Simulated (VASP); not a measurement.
Here is a VASP 6.6.1 calculation.

The input INCAR:

```
SYSTEM = YB6
PREC     = Accurate       ! precision mode
ENCUT    = 520            ! plane-wave cutoff, eV
EDIFF    = 1E-7           ! SCF threshold, eV
ISMEAR   = 0              ! smearing method
SIGMA    = 0.1            ! smearing width, eV
LREAL    = .FALSE.        ! projectors in reciprocal space
LASPH    = .TRUE.         ! aspherical terms in the spheres
NELM     = 60             ! most SCF steps
ALGO     = Normal         ! electronic algorithm
ISIF     = 2              ! what is computed and relaxed
LWAVE    = .FALSE.        ! write WAVECAR
LCHARG   = .FALSE.        ! write CHGCAR
GGA      = PE             ! functional
NBANDS   = 24             ! bands
```

KPOINTS

```
Automatic mesh
0
G
  12 12 12
  0 0 0
```

POSCAR

```
YB6
1.0
    4.0978614053      0.0000000000      0.0000000000
    0.0000000000      4.0978614053      0.0000000000
    0.0000000000      0.0000000000      4.0978614053
Y B
1 6
Direct
    0.0000000000      0.0000000000      0.0000000000
    0.1989003524      0.5000000000      0.5000000000
    0.5000000000      0.1989003524      0.5000000000
    0.8010996476      0.5000000000      0.5000000000
    0.5000000000      0.8010996476      0.5000000000
    0.5000000000      0.5000000000      0.1989003524
    0.5000000000      0.5000000000      0.8010996476
```

Potentials or basis: VASP PAW PBE potentials, release 64 (Y_sv, B).

The run is started by

```console
$ cat potpaw_PBE.64/Y_sv/POTCAR potpaw_PBE.64/B/POTCAR > POTCAR
$ mpirun -np 1 vasp_std > vasp.out
```

Problem. Predict the pressure.

Solution. 0.0 GPa.

Problem. Estimate the band gap on the k mesh.

Solution. None (metal or under the smearing width).

Problem. Predict the largest force.

Solution. 0.017 eV/Å.

Forces on the atoms (eV/Å):
```
Y    0.000  0.000  0.000
B   -0.017  0.000  0.000
B    0.000 -0.017  0.000
B    0.017  0.000  0.000
B    0.000  0.017  0.000
B    0.000  0.000 -0.017
B    0.000  0.000  0.017
```

The PBE single point behind this (7 atoms in its input) needed 2.6 min of wall time on one MPI rank of Intel Xeon Platinum 8259CL (Skylake/Cascade Lake). The host was shared with other jobs.
